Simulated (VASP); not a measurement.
# C2H2 on the (1 1 1) face of CuI, part 2 of 5

Does C2H2 stick to the (1 1 1) face of CuI, and does it stay whole? The molecule starts over a top site, upright. The start is a cell from a database of measured crystal structures.

VASP 6.6.1, plane waves and PAW; the level of theory is named at each step.

So far. Step 2 (Relaxing the slab): The run ended after 5 ionic steps, 0.106 eV below its first step, once the forces on the free atoms met EDIFFG = -0.03.

The database entry behind the starting cell differs from later determinations by our own check (about 0.15 % long (mineral sample)), so it need not match the best structure at ambient conditions.

## Step 3: Potential and states of the slab

Level of this step: PBE with D3(BJ); plane waves and PAW (Cu, I) (VASP).

A static run writes the electrostatic potential without exchange and correlation (LVHAR), which is flat in the vacuum and gives the level to count from. The dipole correction cancels the field that unlike faces would set up across the vacuum.

Input file INCAR:

```
SYSTEM = CuI
PREC = Normal
ENCUT = 400
EDIFF = 1E-06
NELM = 120
ISMEAR = 0
SIGMA = 0.05
LREAL = Auto
ALGO = Fast
GGA = PE
IVDW = 12
NBANDS = 109
LORBIT = 11
LWAVE = .FALSE.
LCHARG = .TRUE.
IDIPOL = 3
LDIPOL = .TRUE.
DIPOL = 0.5 0.5 0.393
LVHAR = .TRUE.
LVACPOTAV = .TRUE.
LELF = .TRUE.
NEDOS = 1500
```

Input file POSCAR:

```
CuI
1.0
    8.5743768287      0.0000000000      0.0000000000
   -4.2871884143      7.4256281552      0.0000000000
    0.0000000000      0.0000000000     25.6976933526
Cu I
8 8
Direct
    0.5000000000      0.0000000000      0.3074205900
    0.5000000000      0.5000000000      0.3074205900
    0.0000000000      0.0000000000      0.3074205900
    0.0000000000      0.5000000000      0.3074205900
    0.6666666700      0.8333333300      0.4473675446
    0.6666666700      0.3333333300      0.4473675446
    0.1666666700      0.8333333300      0.4473675446
    0.1666666700      0.3333333300      0.4473675446
    0.1666666700      0.8333333300      0.3414749500
    0.1666666700      0.3333333300      0.3414749500
    0.6666666700      0.8333333300      0.3414749500
    0.6666666700      0.3333333300      0.3414749500
    0.3333333300      0.6666666700      0.4743719153
    0.3333333300      0.1666666700      0.4743719153
    0.8333333300      0.6666666700      0.4743719153
    0.8333333300      0.1666666700      0.4743719153
```

Input file KPOINTS:

```
Automatic mesh
0
Gamma
2 2 1
0 0 0
```

PAW data sets: Cu and I (PBE family, release 64).

On the command line:

```console
$ mpirun -np 4 vasp_std
```

The log of the run:

```text
[banner, memory and clock lines left out]
running    4 mpi-ranks, on    1 nodes
 distrk:  each k-point on    4 cores,    1 groups
 distr:  one band on    1 cores,    4 groups

 POSCAR found type information on POSCAR CuI
 POSCAR found :  2 types and      16 ions
 LDA part: xc-table for (Slater+PW92), standard interpolation
|                                                                             |
|           W    W    AA    RRRRR   N    N  II  N    N   GGGG   !!!           |
|           W    W   A  A   R    R  NN   N  II  NN   N  G    G  !!!           |
|           W    W  A    A  R    R  N N  N  II  N N  N  G       !!!           |
|           W WW W  AAAAAA  RRRRR   N  N N  II  N  N N  G  GGG   !            |
|           WW  WW  A    A  R   R   N   NN  II  N   NN  G    G                |
|           W    W  A    A  R    R  N    N  II  N    N   GGGG   !!!           |
|                                                                             |
|     The number of bands has been changed from the values supplied in        |
|     The orbitals not found in the WAVECAR file will be initialized with     |
|     random numbers, which is usually adequate. For correlated               |
|     calculations, however, you should redo the groundstate calculation.     |
|     I found NBANDS = 109. Now, NBANDS = 112.                                |
|                                                                             |

 POSCAR, INCAR and KPOINTS ok, starting setup
 FFT: planning ... GRIDC
 FFT: planning ... GRID_SOFT
 FFT: planning ... GRID
 WAVECAR not read
 entering main loop
       N       E                     dE             d eps       ncg     rms          rms(c)
DAV:   1     0.105447017350E+04    0.10545E+04   -0.39661E+04   448   0.809E+02
DAV:   2     0.953915366081E+02   -0.95908E+03   -0.87284E+03   480   0.226E+02
DAV:   3    -0.340673019854E+02   -0.12946E+03   -0.12655E+03   616   0.101E+02
DAV:   4    -0.439165723988E+02   -0.98493E+01   -0.97879E+01   664   0.313E+01
DAV:   5    -0.442593762471E+02   -0.34280E+00   -0.34242E+00   680   0.540E+00    0.137E+01
RMM:   6    -0.428572800182E+02    0.14021E+01   -0.21506E+01   549   0.272E+01    0.865E+00
RMM:   7    -0.421372707698E+02    0.72001E+00   -0.54323E+00   570   0.156E+01    0.494E+00
RMM:   8    -0.421559933093E+02   -0.18723E-01   -0.98053E-01   639   0.305E+00    0.136E+00
RMM:   9    -0.421456639205E+02    0.10329E-01   -0.27204E-01   577   0.283E+00    0.863E-01
RMM:  10    -0.421456746786E+02   -0.10758E-04   -0.10563E-01   646   0.121E+00    0.348E-01
RMM:  11    -0.421446763688E+02    0.99831E-03   -0.18331E-02   624   0.488E-01    0.310E-01
RMM:  12    -0.421448183781E+02   -0.14201E-03   -0.54639E-03   646   0.236E-01    0.206E-01
RMM:  13    -0.421448759569E+02   -0.57579E-04   -0.22259E-03   629   0.226E-01    0.116E-01
RMM:  14    -0.421451637941E+02   -0.28784E-03   -0.80393E-04   655   0.853E-02    0.244E-02
RMM:  15    -0.421452143381E+02   -0.50544E-04   -0.14289E-04   644   0.374E-02    0.376E-02
RMM:  16    -0.421456370544E+02   -0.42272E-03   -0.12098E-04   606   0.301E-02    0.366E-02
RMM:  17    -0.421457873464E+02   -0.15029E-03   -0.46056E-05   601   0.337E-02    0.250E-02
RMM:  18    -0.421459043963E+02   -0.11705E-03   -0.32934E-05   635   0.158E-02    0.248E-02
RMM:  19    -0.421460457937E+02   -0.14140E-03   -0.11232E-05   572   0.137E-02    0.356E-03
RMM:  20    -0.421460887756E+02   -0.42982E-04   -0.41144E-06   508   0.768E-03    0.357E-03
RMM:  21    -0.421461409062E+02   -0.52131E-04   -0.39820E-06   529   0.984E-03    0.474E-03
RMM:  22    -0.421461464326E+02   -0.55264E-05   -0.10775E-06   447   0.585E-03    0.443E-03
RMM:  23    -0.421461526646E+02   -0.62320E-05   -0.55071E-07   444   0.383E-03    0.250E-03
RMM:  24    -0.421461537956E+02   -0.11310E-05   -0.50248E-07   425   0.436E-03    0.119E-03
RMM:  25    -0.421461544058E+02   -0.61024E-06   -0.12818E-07   414   0.171E-03
|                                                                             |
|           W    W    AA    RRRRR   N    N  II  N    N   GGGG   !!!           |
|           W    W   A  A   R    R  NN   N  II  NN   N  G    G  !!!           |
|           W    W  A    A  R    R  N N  N  II  N N  N  G       !!!           |
|           W WW W  AAAAAA  RRRRR   N  N N  II  N  N N  G  GGG   !            |
|           WW  WW  A    A  R   R   N   NN  II  N   NN  G    G                |
|           W    W  A    A  R    R  N    N  II  N    N   GGGG   !!!           |
|                                                                             |
|     Did not find any points to average over, which means that no vacuum     |
|     field-free region was found. Please increase the size of  your cell     |
|     in the dimension of the dipole correction to obtain accurate            |
|     workfunction values.                                                    |
|                                                                             |

   1 F= -.45941585E+02 E0= -.45941585E+02  d E =-.875898E-11
```

Wall time 40 s (4 MPI ranks of Intel Xeon 6975P-C (Granite Rapids), shared host); peak memory 1.1 GiB.

OUTCAR, selected parts (step 3):

```text
The static configuration has the point symmetry C_3v.

 Found      2 irreducible k-points:

   k-points           NKPTS =      2   k-points in BZ     NKDIM =      2   number of bands    NBANDS=    112

   NELECT =     144.0000    total number of electrons

 dipolmoment           0.000000      0.000000      0.596120 electrons x Angstroem

 E-fermi :  -1.5508

 k-point     1 :       0.0000    0.0000    0.0000
  band No.  band energies     occupation
    ...
     68      -2.8156      2.00000
     69      -2.7346      2.00000
     70      -2.7345      2.00000
     71      -1.7810      2.00000
     72      -1.7810      2.00000
     73      -1.0472      0.00000
     74      -0.4013      0.00000
     75      -0.4013      0.00000
     76      -0.4013      0.00000
     77       0.3008      0.00000
    ...

 k-point     2 :       0.5000   -0.0000    0.0000
  band No.  band energies     occupation
    ...
     68      -2.7579      2.00000
     69      -2.7428      2.00000
     70      -2.7428      2.00000
     71      -2.3375      2.00000
     72      -2.3375      2.00000
     73      -0.5094      0.00000
     74      -0.5094      0.00000
     75      -0.1862      0.00000
     76      -0.1862      0.00000
     77       1.1594      0.00000
    ...

 Edisp (eV)   -3.79543

  Total      -5.03372    -5.03372    -3.28315    -0.00000     0.00000     0.00000
  in kB      -4.92913    -4.92913    -3.21493    -0.00000     0.00000     0.00000
  external pressure =       -4.36 kB  Pullay stress =        0.00 kB

 POSITION                                       TOTAL-FORCE (eV/Angst)
 -----------------------------------------------------------------------------------
      4.28719      0.00000      7.90000         0.000000     -0.000000      0.802322
      2.14359      3.71281      7.90000         0.000000     -0.000000      0.802322
      0.00000      0.00000      7.90000         0.000000     -0.000000      0.802322
     -2.14359      3.71281      7.90000         0.000000     -0.000000      0.802322
      2.14359      6.18802     11.49631        -0.000000      0.000000      0.015422
      4.28719      2.47521     11.49631        -0.000000      0.000000      0.015422
     -2.14359      6.18802     11.49631        -0.000000      0.000000      0.015422
      0.00000      2.47521     11.49631        -0.000000      0.000000      0.015422
     -2.14359      6.18802      8.77512        -0.000000     -0.000000     -0.813889
      0.00000      2.47521      8.77512        -0.000000     -0.000000     -0.813889
      2.14359      6.18802      8.77512         0.000000     -0.000000     -0.813889
      4.28719      2.47521      8.77512         0.000000     -0.000000     -0.813889
     -0.00000      4.95042     12.19026         0.000000      0.000000     -0.003855
      2.14359      1.23760     12.19026         0.000000     -0.000000     -0.003855
      4.28719      4.95042     12.19026         0.000000     -0.000000     -0.003855
      6.43078      1.23760     12.19026         0.000000     -0.000000     -0.003855
 -----------------------------------------------------------------------------------
    total drift:                               -0.000098      0.000140     -0.026422

  FREE ENERGIE OF THE ION-ELECTRON SYSTEM (eV)
  ---------------------------------------------------
  free  energy   TOTEN  =       -45.9415852640 eV

  energy  without entropy=      -45.9415852640  energy(sigma->0) =      -45.94158526

 vacuum level on the upper side and lower side of the slab         3.263         1.569

 total charge
# of ion       s       p       d       tot
------------------------------------------
    1        0.320   0.197   9.352   9.869
    2        0.320   0.197   9.352   9.869
    3        0.320   0.197   9.352   9.869
    4        0.320   0.197   9.352   9.869
    5        0.341   0.274   9.318   9.934
    6        0.341   0.274   9.318   9.934
    7        0.341   0.274   9.318   9.934
    8        0.341   0.274   9.318   9.934
    9        1.501   2.732   0.051   4.284
   10        1.501   2.732   0.051   4.284
   11        1.501   2.732   0.051   4.284
   12        1.501   2.732   0.051   4.284
   13        1.492   2.784   0.042   4.319
   14        1.492   2.784   0.042   4.319
   15        1.492   2.784   0.042   4.319
   16        1.492   2.784   0.042   4.319
--------------------------------------------------
tot         14.617  23.948  75.056 113.620

[... 6 parts as in an earlier step ...]

[... 2 further parts left out ...]
```

Numbers from this step:

```
electronic cycles                                 : 25
Fermi energy                                      : -1.551 eV
dipole moment                                     : 0, 0, 0.5961 e·Å
vacuum levels                                     : 3.263, 1.569 eV
ionisation potentials of the upper and lower face : 5.044, 3.350 eV
electron affinities of the upper and lower face   : 4.310, 2.616 eV
gap on the k-mesh                                 : 0.7338 eV
least direct gap on the k-mesh                    : 0.7338 eV
```

The density of states has structure finer than the step of the table below, so its rows give means over 0.5 eV, whole bins alone (the curve runs from -12.0 to 8.06 eV). Peaks (eV: height): total -2.39: 124, -1.92: 90.7, -1.68: 76.0, -0.97: 72.2; Cu s -5.61: 3.38, -5.21: 4.22, 1.31: 3.66, 1.62: 4.14; Cu p 4.13: 2.73, 4.76: 2.71, 5.47: 3.77, 5.71: 5.42; Cu d -2.39: 115, -1.92: 79.4, -1.68: 64.2, -0.97: 45.1; I s 1.31: 0.668, 3.35: 1.26, 4.13: 0.719, 5.47: 0.671.

Means over bins of 0.079 eV. Density of states against energy, zero at the valence-band top; means over each step; values in states/eV/cell:

```csv
energy (eV),total,Cu s,Cu p,Cu d,I s,I p
-6.5,0,0,0,0,0,0
-6.0,3.04,0.361,0.0482,0.0756,0.00424,1.07
-5.5,9.83,1.22,0.130,0.393,0.0442,3.51
-5.0,20.3,1.86,0.345,1.56,0.150,7.44
-4.5,9.90,0.0688,0.336,2.12,0.00167,3.89
-4.0,22.1,0.315,0.709,4.66,0.0371,8.53
-3.5,15.4,0.0687,0.509,4.75,0.00701,5.53
-3.0,15.3,0.0659,0.134,4.49,0.0537,5.09
-2.5,48.2,0.167,0.0546,43.9,0.0207,0.333
-2.0,41.2,0.168,0.157,36.3,0.0800,0.837
-1.5,36.8,0.216,0.417,29.6,0.0930,2.27
-1.0,26.1,0.402,0.361,16.9,0.145,3.87
-0.5,6.03,1.4e-5,0.206,3.52,7.0e-6,1.25
0.0,2.01,0,0.0579,1.08,0,0.547
0.5,0.600,0.101,0.00230,0.0552,0.0531,0.0845
1.0,2.68,0.407,0.0932,0.150,0.104,0.377
1.5,12.7,2.23,0.670,0.448,0.201,1.46
2.0,1.03,0.253,0.0335,0.0139,0.0887,0.0188
2.5,3.95,0.156,0.324,0.212,0.167,0.0527
3.0,8.77,1.20,0.551,0.367,0.231,0.343
3.5,11.2,1.60,0.504,0.287,0.496,0.830
4.0,16.8,0.856,0.924,0.449,0.285,0.982
4.5,14.4,0.731,0.735,0.309,0.140,0.935
5.0,22.9,0.723,1.11,0.392,0.116,1.20
5.5,25.2,0.345,2.40,0.538,0.248,1.56
6.0,23.6,0.122,1.58,0.473,0.157,0.587
6.5,11.0,0.0805,0.756,0.292,0.0785,0.496
7.0,5.46,0.0556,0.0645,0.0295,0.0253,0.265
7.5,2.1e-4,0,0,0,0,0
```

Zero at the Fermi level. Table of planar average of the electrostatic potential by height:

```csv
height (Å),planar average of the electrostatic potential (eV)
0,3.12
1,3.12
2,3.12
3,3.12
4,3.12
5,3.11
6,3.00
7,1.52
8,-8.75
9,-11.9
10,2.31
11,-1.56
12,-14.9
13,-0.564
14,4.56
15,4.80
16,4.81
17,4.81
18,4.81
19,4.81
20,4.81
21,4.81
22,4.81
23,3.79
24,3.12
25,3.12
```

Density of states in the PAW spheres, an atom over height of the layer and energy from the Fermi level.

Ten even steps from '_' (0.0 states/eV) to '@' (10.6 states/eV), each cell a mean:
```
________
________
________
____..__
____--__
..__--__
::__%%__
++__..__
@@______
______..
____....
______..
__..____
__..____
________
__..____
________
________
________
________
________
________
```
Columns: height of the layer (Å) from 7.9 to 12.2 (not evenly spaced); rows upwards: energy from the Fermi level (eV) from -7.9 to 0.5.

Force by atom:

```csv
atom,x (eV/Å),y (eV/Å),z (eV/Å),size
Cu1,0.000,0.000,0.802,0.802
Cu2,0.000,0.000,0.802,0.802
Cu3,0.000,0.000,0.802,0.802
Cu4,0.000,0.000,0.802,0.802
Cu5,0.000,0.000,0.015,0.015
Cu6,0.000,0.000,0.015,0.015
Cu7,0.000,0.000,0.015,0.015
Cu8,0.000,0.000,0.015,0.015
I9,0.000,0.000,-0.814,0.814
I10,0.000,0.000,-0.814,0.814
I11,0.000,0.000,-0.814,0.814
I12,0.000,0.000,-0.814,0.814
I13,0.000,0.000,-0.004,0.004
I14,0.000,0.000,-0.004,0.004
I15,0.000,0.000,-0.004,0.004
I16,0.000,0.000,-0.004,0.004
```

Valence density in the ca plane at fractional y = 0.333, with atoms of Cu and I within 0.2 Å of it. It is the smooth field of the valence electrons, not physical close to the nuclei.

Values in units of 1e0 e/Å³, 12 rows by 16 columns, each cell a mean:
```
0.0 0.0 0.0 0.1 0.1 0.1 0.0 0.1 0.3 0.1 0.0 0.0 0.0 0.0 0.0 0.0
0.0 0.0 0.0 0.1 0.2 0.1 0.0 0.1 0.3 0.1 0.0 0.0 0.0 0.0 0.0 0.0
0.0 0.0 0.0 0.1 0.4 0.5 0.1 0.4 0.3 0.1 0.0 0.0 0.0 0.0 0.0 0.0
0.0 0.0 0.0 0.1 0.4 0.3 0.4 6.3 2.9 0.0 0.0 0.0 0.0 0.0 0.0 0.0
0.0 0.0 0.0 0.1 0.5 0.5 0.3 4.1 1.9 0.0 0.0 0.0 0.0 0.0 0.0 0.0
0.0 0.0 0.0 0.1 0.3 0.3 0.1 0.2 0.2 0.1 0.0 0.0 0.0 0.0 0.0 0.0
0.0 0.0 0.0 0.1 0.1 0.1 0.0 0.1 0.3 0.1 0.0 0.0 0.0 0.0 0.0 0.0
0.0 0.0 0.0 0.1 0.2 0.1 0.0 0.1 0.3 0.1 0.0 0.0 0.0 0.0 0.0 0.0
0.0 0.0 0.0 0.1 0.4 0.5 0.1 0.4 0.3 0.1 0.0 0.0 0.0 0.0 0.0 0.0
0.0 0.0 0.0 0.1 0.4 0.3 0.4 6.4 2.9 0.0 0.0 0.0 0.0 0.0 0.0 0.0
0.0 0.0 0.0 0.1 0.5 0.5 0.3 4.1 1.9 0.0 0.0 0.0 0.0 0.0 0.0 0.0
0.0 0.0 0.0 0.1 0.3 0.3 0.1 0.2 0.2 0.1 0.0 0.0 0.0 0.0 0.0 0.0
```
Columns run along c (16.0 Å, from fractional 0.15 to 0.77 of the cell), rows up along a (8.6 Å). Atoms in or near the plane, at fractional coordinates: Cu at (0.45, 0.67), Cu at (0.45, 0.17), I at (0.34, 0.17), I at (0.34, 0.67).

ELF in the ca plane at fractional y = 0.333, with atoms of Cu and I within 0.2 Å of it. It is the smooth field of the valence electrons, not physical close to the nuclei.

Values, 12 rows by 16 columns, each cell a mean:
```
0.00 0.01 0.04 0.13 0.19 0.16 0.05 0.41 0.71 0.62 0.21 0.02 0.00 0.00 0.00 0.00
0.00 0.01 0.04 0.14 0.26 0.29 0.08 0.36 0.66 0.56 0.18 0.01 0.00 0.00 0.00 0.00
0.01 0.01 0.04 0.30 0.75 0.82 0.36 0.17 0.24 0.19 0.04 0.00 0.00 0.00 0.00 0.00
0.00 0.04 0.06 0.48 0.78 0.74 0.51 0.07 0.12 0.10 0.01 0.00 0.00 0.00 0.00 0.00
0.00 0.02 0.05 0.45 0.80 0.80 0.49 0.10 0.13 0.10 0.01 0.00 0.00 0.00 0.00 0.00
0.00 0.00 0.04 0.23 0.63 0.73 0.27 0.20 0.35 0.28 0.06 0.00 0.00 0.00 0.00 0.00
0.00 0.01 0.04 0.13 0.19 0.16 0.05 0.41 0.71 0.62 0.21 0.02 0.00 0.00 0.00 0.00
0.00 0.01 0.04 0.14 0.26 0.29 0.08 0.36 0.66 0.56 0.18 0.01 0.00 0.00 0.00 0.00
0.01 0.01 0.04 0.30 0.75 0.82 0.36 0.17 0.24 0.19 0.04 0.00 0.00 0.00 0.00 0.00
0.00 0.04 0.06 0.48 0.78 0.74 0.51 0.07 0.12 0.10 0.01 0.00 0.00 0.00 0.00 0.00
0.00 0.02 0.05 0.45 0.80 0.80 0.49 0.10 0.13 0.10 0.01 0.00 0.00 0.00 0.00 0.00
0.00 0.00 0.04 0.23 0.63 0.73 0.27 0.20 0.35 0.28 0.06 0.00 0.00 0.00 0.00 0.00
```
Columns run along c (16.0 Å, from fractional 0.15 to 0.77 of the cell), rows up along a (8.6 Å). Atoms in or near the plane, at fractional coordinates: Cu at (0.45, 0.67), Cu at (0.45, 0.17), I at (0.34, 0.17), I at (0.34, 0.67).

Electrostatic potential energy in the ca plane at fractional y = 0.333, with atoms of Cu and I within 0.2 Å of it. With pseudopotentials it is smooth inside the atoms' cores, unlike the true potential.

Ten even steps from '0' (-51 eV) to '9' (3 eV), each cell a mean:
```
99999999999999999999999999999999889999999999
99999999999999999999999999999998889999999999
99999999999999999999999999999999889999999999
99999999999999999999999899999999999999999999
99999999999999999999987678999988899999999999
99999999999999999999862015898754689999999999
99999999999999999999820000787411379999999999
99999999999999999999710000687300279999999999
99999999999999999999830001788421479999999999
99999999999999999999873126899765799999999999
99999999999999999999988778999988999999999999
99999999999999999999999999999999999999999999
99999999999999999999999999999999889999999999
99999999999999999999999999999998889999999999
99999999999999999999999999999999889999999999
99999999999999999999998889999999999999999999
99999999999999999999975337899877899999999999
99999999999999999999840002788522589999999999
99999999999999999999710000687300279999999999
99999999999999999999710000687300379999999999
99999999999999999999850003898633589999999999
99999999999999999999986457899877899999999999
99999999999999999999998889999999999999999999
```
Columns run along c (16.0 Å, from fractional 0.01 to 0.64 of the cell; values clipped at the 3rd and 97th percentile), rows up along a (8.6 Å). Atoms in or near the plane, at fractional coordinates: Cu at (0.45, 0.67), Cu at (0.45, 0.17), I at (0.34, 0.17), I at (0.34, 0.67).

The map of layer states is cut here 0.5 eV above the Fermi level, so it leaves out the states above that.

The vacuum level lies 5.04 eV above the highest filled level at the upper face; the two faces differ by 1.69 eV, the step that the slab's dipole of 0.596 e·Å makes.

VASP counts the dipole in electrons times Å, so a positive number points the physical dipole along −c.

The program found no field-free point at its default tolerance, but its printed level agrees with the flat part of the planar average.

[end of part 2 of 5]

[Lines on the potential files, build, host, timing and source positions are cut from VASP's logs without a mark.]

[Logs are printed without paths, hosts, clocks, repeated set-up lines and the standing remarks that a program may print on its own settings, such as how far it seeks lower states.]

[Hosts, paths, dates, database ids (printed as entryN), source tags and the programs' standing remarks are cut or masked in the printed files.]

[Runs that stopped without an error message from VASP are left out.]

[In band tables of VASP the shares of atoms and orbitals are scaled to a sum of 1 inside the atoms' spheres.]
